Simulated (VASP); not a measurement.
# TiPd2 (I4/mmm) in VASP: reference runs

Reference runs on TiPd2: the cell as given.

All numbers are computed with VASP 6.6.1; they aren't measurements. Logs are shortened: lines on timing, memory, paths and dates and some standing lists are left out, and cuts for length are marked.

### 1 The structure

The structure is tetragonal, space group I4/mmm (No. 139). The conventional cell has a = 3.275 Å, b = 3.275 Å, c = 8.776 Å, α = 90.00°, β = 90.00°, γ = 90.00°. Around Pd (site symmetry 4mm) lie 5 Ti at 2.69 to 3.01 Å and 5 Pd at 2.75 to 2.83 Å. Around Ti (site symmetry 4/mmm) lie 10 Pd at 2.69 to 3.01 Å.

The cell comes from a database or a generator and needn't be the stable form of this composition.

### 2 Single point, PBE

The input, INCAR:

```
ALGO = Normal
EDIFF = 1E-7
ENCUT = 520
GGA = PE
ISIF = 2
ISMEAR = -1
LASPH = T
LCHARG = F
LREAL = F
LWAVE = F
NBANDS = 23
NELM = 100
PREC = Accurate
SIGMA = 0.05
```

The input, KPOINTS:

```
k-points
0
Gamma
  11 11 11
```

The input, POSCAR:

```
TiPd2
1.0
   -1.6373980000      1.6373980000      4.3882330000
    1.6373980000     -1.6373980000      4.3882330000
    1.6373980000      1.6373980000     -4.3882330000
Pd Ti
2 1
Direct
    0.3431350000      0.3431350000      0.0000000000
    0.6568650000      0.6568650000      0.0000000000
    0.0000000000      0.0000000000      0.0000000000
```

Potentials or basis: VASP PAW PBE potentials, release 64 (Pd, Ti_sv).

Started as:

```sh
cat potpaw_PBE.64/Pd/POTCAR potpaw_PBE.64/Ti_sv/POTCAR > POTCAR
mpirun -np 1 vasp_std > vasp.out
```

OUTCAR:

```text
EDIFF = 1E-7
   ENCUT = 520
   GGA = PE
   ISIF = 2
   ISMEAR = -1
   LASPH = T
   LREAL = F
   NELM = 100
   PREC = Accurate

 ion  position               nearest neighbor table
   1  0.343  0.343  0.000-   3 2.69   3 2.69   3 2.69   3 2.69   2 2.75   2 2.83   2 2.83   2 2.83
                             2 2.83   3 3.01
   2  0.657  0.657  0.000-   3 2.69   3 2.69   3 2.69   3 2.69   1 2.75   1 2.83   1 2.83   1 2.83
                             1 2.83   3 3.01
   3  0.000  0.000  0.000-   2 2.69   2 2.69   2 2.69   1 2.69   2 2.69   1 2.69   1 2.69   1 2.69
                             1 3.01   2 3.01

  LATTYP: Found a body centered tetragonal cell.
 ALAT       =     3.2747960000
 C/A-ratio  =     2.6800038842

  Lattice vectors:

 A1 = (  -1.6373980000,   1.6373980000,   4.3882330000)
 A2 = (   1.6373980000,  -1.6373980000,   4.3882330000)
 A3 = (   1.6373980000,   1.6373980000,  -4.3882330000)

Analysis of symmetry for initial positions (statically):
=====================================================================
 Subroutine PRICEL returns:
 Original cell was already a primitive cell.

 Routine SETGRP: Setting up the symmetry group for a
 body centered tetragonal supercell.

 Subroutine GETGRP returns: Found 16 space group operations
 (whereof 16 operations were pure point group operations)
 out of a pool of 16 trial point group operations.

The static configuration has the point symmetry D_4h.

Analysis of symmetry for dynamics (positions and initial velocities):
=====================================================================
 Subroutine PRICEL returns:
 Original cell was already a primitive cell.

 Routine SETGRP: Setting up the symmetry group for a
 body centered tetragonal supercell.

 Subroutine GETGRP returns: Found 16 space group operations
 (whereof 16 operations were pure point group operations)
 out of a pool of 16 trial point group operations.

The dynamic configuration has the point symmetry D_4h.

 Subroutine INISYM returns: Found 16 space group operations
 (whereof 16 operations are pure point group operations),
 and found     1 'primitive' translations

----------------------------------------------------------------------------------------

                                     Primitive cell

  volume of cell :      47.0607

  direct lattice vectors                    reciprocal lattice vectors
    -1.637398000  1.637398000  4.388233000     0.000000000  0.305362533  0.113941078
     1.637398000 -1.637398000  4.388233000     0.305362533  0.000000000  0.113941078
     1.637398000  1.637398000 -4.388233000     0.305362533  0.305362533  0.000000000

  length of vectors
     4.961726845  4.961726845  4.961726845     0.325927669  0.325927669  0.431847835

  position of ions in fractional coordinates (direct lattice)
     0.343135000  0.343135000  0.000000000
     0.656865000  0.656865000  0.000000000
     0.000000000  0.000000000  0.000000000

  ion indices of the primitive-cell ions
   primitive index   ion index
                 1           1
                 2           2
                 3           3

----------------------------------------------------------------------------------------

 KPOINTS: k-points

Automatic generation of k-mesh.
 Grid dimensions read from file:
 generate k-points for:   11   11   11

 Generating k-lattice:

  Cartesian coordinates                     Fractional coordinates (reciprocal lattice)
     0.000000000  0.027760230  0.010358280     0.090909091  0.000000000  0.000000000
     0.027760230  0.000000000  0.010358280     0.000000000  0.090909091  0.000000000
     0.027760230  0.027760230  0.000000000     0.000000000  0.000000000  0.090909091

  Length of vectors
     0.029629788  0.029629788  0.039258894

  Shift w.r.t. Gamma in fractional coordinates (k-lattice)
     0.000000000  0.000000000  0.000000000

 Subroutine IBZKPT returns following result:
 ===========================================

 Found    126 irreducible k-points:

 Following reciprocal coordinates:
            Coordinates               Weight
  0.000000  0.000000  0.000000      1.000000
  0.090909  0.000000  0.000000      8.000000
  0.181818 -0.000000  0.000000      8.000000
  0.272727  0.000000  0.000000      8.000000
  0.363636  0.000000  0.000000      8.000000
  0.454545 -0.000000  0.000000      8.000000
[... 16 lines left out ...]
 -0.272727  0.181818  0.000000     16.000000
 -0.181818  0.181818  0.000000      4.000000
 [... further k-points ...]
   k-points           NKPTS =    126   k-points in BZ     NKDIM =    126   number of bands    NBANDS=     23
   number of dos      NEDOS =    301   number of ions     NIONS =      3
   total plane-waves  NPLWV =  64000
   dimension x,y,z NGX =    40 NGY =   40 NGZ =   40
   dimension x,y,z NGXF=    80 NGYF=   80 NGZF=   80
   ions per type =               2   1
   NGX,Y,Z   is equivalent  to a cutoff of  13.40, 13.40, 13.40 a.u.
   NGXF,Y,Z  is equivalent  to a cutoff of  26.80, 26.80, 26.80 a.u.
 SYSTEM =  unknown system
   PREC   = accura    normal or accurate (medium, high low for compatibility)
   ISTART =      0    job   : 0-new  1-cont  2-samecut
   ICHARG =      2    charge: 1-file 2-atom 10-const
   ISPIN  =      1    spin polarized calculation?
   LNONCOLLINEAR =      F non collinear calculations
   LSORBIT =      F    spin-orbit coupling
   LASPH  =      T    aspherical Exc in radial PAW
   ENCUT  =  520.0 eV  38.22 Ry    6.18 a.u.   9.23  9.23  9.23*2*pi/ulx,y,z
   NELM   =    100;   NELMIN=  2; NELMDL= -5     # of ELM steps
   EDIFF  = 0.1E-06   stopping-criterion for ELM
   LREAL  =      F    real-space projection
   EDIFFG = 0.1E-05   stopping-criterion for IOM
   NSW    =      0    number of steps for IOM
   IBRION =     -1    ionic relax: 0-MD 1-quasi-New 2-CG
   NFREE  =      0    steps in history (QN), initial steepest desc. (CG)
   ISIF   =      2    stress and relaxation
   ISYM   =      2    0-nonsym 1-usesym 2-fastsym
   POTIM  = 0.5000    time-step for ionic-motion
   TEBEG  =    0.0;   TEEND  =   0.0 temperature during run
   PSTRESS=    0.0 pullay stress
   NELECT =      32.0000    total number of electrons
   NUPDOWN=      -1.0000    fix difference up-down
   EMIN   =  10.00;   EMAX   =-10.00  energy-range for DOS
   EFERMI =   0.00;   METHOD = LEGACY
   ISMEAR =    -1;   SIGMA  =   0.05  broadening in eV -4-tet -1-fermi 0-gaus
   EFERMI_NEDOS =   21; number of points for ismear=-14 and -15
   IALGO  =     38    algorithm
   IMIX   =      4    mixing-type and parameters
     AMIX     =   0.40;   BMIX     =  1.00
     AMIX_MAG =   1.60;   BMIX_MAG =  1.00
  volume/ion in A,a.u.               =      15.69       105.86
  Fermi-wavevector in a.u.,A,eV,Ry     =   1.439590  2.720430 28.196970  2.072419
  Thomas-Fermi vector in A             =   2.558428
   LORBIT       =      0    0 simple, 1 ext, 2 COOP (PROOUT), +10 PAW based schemes
   GGA     = PE    functional components
   LHFCALC =     F    Hartree Fock is set to
   AEXX    =    0.0000 exact exchange contribution
   IVDW    =     0    specifies the selected vdW correction
   LEPSILON=     F    determine dielectric tensor
   LRPA    =     F    only Hartree local field effects (RPA)
 non-spin polarized calculation
  energy-cutoff  :      520.00
  volume of cell :       47.06
 maximum number of plane-waves:      1283
 NGX is ok and might be reduce to    40
   NGX = 19   NGY = 19   NGZ = 19

 number of electron      32.0000000 magnetization

 Free energy of the ion-electron system (eV)
  ---------------------------------------------------
  ext. energy  EPLUGINS =         0.00000000
  ---------------------------------------------------
  free energy    TOTEN  =       -20.14478314 eV

  energy without entropy =      -20.12537400  energy(sigma->0) =      -20.13507857

 E-fermi :   9.4377     XC(G=0): -12.5330

 val. band max:        9.4217162878   @ k =  -0.2727   0.3636   0.0909
 cond. band min:       9.4406553574   @ k =  -0.1818   0.1818   0.0909
 fundamental gap:      0.0189390697
 Fermi energy:         9.4377100403

 k-point     1 :       0.0000    0.0000    0.0000
  band No.  band energies     occupation
      1     -47.9595      2.00000
      2     -24.1832      2.00000
      3     -24.1242      2.00000
      4     -24.1242      2.00000
      5       2.4384      2.00000
      6       5.2369      2.00000
[... 15 lines left out ...]
     22      14.6899      0.00000
     23      21.3958      0.00000

 k-point     2 :       0.0909    0.0000    0.0000
  band No.  band energies     occupation
      1     -47.9587      2.00000
      2     -24.1822      2.00000
      3     -24.1331      2.00000
      4     -24.1236      2.00000
      5       2.5978      2.00000
      6       5.2186      2.00000
[... 15 lines left out ...]
     22      15.2116      0.00000
     23      19.7232      0.00000

 k-point     3 :       0.1818   -0.0000    0.0000
  band No.  band energies     occupation
      1     -47.9567      2.00000
      2     -24.1795      2.00000
      3     -24.1570      2.00000
      4     -24.1221      2.00000
      5       3.0562      2.00000
      6       5.1664      2.00000
[... 15 lines left out ...]
     22      15.9336      0.00000
     23      17.8169      0.00000
[... 495 lines left out ...]
 k-point    23 :      -0.2727    0.1818    0.0000
  band No.  band energies     occupation
      1     -47.9516      2.00000
      2     -24.1853      2.00000
      3     -24.1731      2.00000
      4     -24.1521      2.00000
      5       3.9678      2.00000
      6       5.2893      2.00000
[... 15 lines left out ...]
     22      15.7901      0.00000
     23      17.5267      0.00000

 k-point    24 :      -0.1818    0.1818    0.0000
  band No.  band energies     occupation
      1     -47.9541      2.00000
      2     -24.1761      2.00000
      3     -24.1556      2.00000
      4     -24.1535      2.00000
      5       3.4531      2.00000
      6       5.5267      2.00000
[... 15 lines left out ...]
     22      15.4493      0.00000
     23      18.1934      0.00000

 [... further k-points ...]

------------------------ aborting loop because EDIFF is reached ----------------------------------------

  FORCE on cell =-STRESS in cart. coord.  units (eV):
  Direction    XX          YY          ZZ          XY          YZ          ZX
  --------------------------------------------------------------------------------------
  -------------------------------------------------------------------------------------
  Total       -0.2767455     -0.2767455     -0.4367768      0.0000000     -0.0000000     -0.0000000
  in kB       -9.4217801     -9.4217801    -14.8700349      0.0000000     -0.0000000     -0.0000000
  external PRESSURE =     -11.2378650 kB  Pullay stress =       0.0000000 kB

 VOLUME and BASIS-vectors are now :
 -----------------------------------------------------------------------------
  energy-cutoff  :      520.00
  volume of cell :       47.06
      direct lattice vectors                 reciprocal lattice vectors
    -1.637398000  1.637398000  4.388233000     0.000000000  0.305362533  0.113941078
     1.637398000 -1.637398000  4.388233000     0.305362533  0.000000000  0.113941078
     1.637398000  1.637398000 -4.388233000     0.305362533  0.305362533  0.000000000

 POSITION                                       TOTAL-FORCE (eV/Angst)
 -----------------------------------------------------------------------------------
      0.00000      0.00000      3.01151         0.000000      0.000000      0.029496
      0.00000      0.00000      5.76495         0.000000      0.000000     -0.029496
      0.00000      0.00000      0.00000        -0.000000     -0.000000     -0.000000
 -----------------------------------------------------------------------------------
    total drift:                               -0.000000     -0.000000      0.000000

  FREE ENERGIE OF THE ION-ELECTRON SYSTEM (eV)
  ---------------------------------------------------
  free  energy   TOTEN  =       -20.1447831384 eV

  energy  without entropy=      -20.1253740005  energy(sigma->0) =      -20.13507857
```

Run time: 4.1 min. Hardware: 1 thread of Intel Xeon Platinum 8559C (Emerald Rapids), shared host; peak memory 0.32 GiB.

What came out:

```
Free energy            : -20.1448 eV
Pressure               : -1.1 GPa
Largest force          : 0.029 eV/Å
Band gap on the k mesh : none (metal or under the smearing width)
```

Forces on the atoms (eV/Å):
```
Pd   0.000  0.000  0.029
Pd   0.000  0.000 -0.029
Ti   0.000  0.000  0.000
```
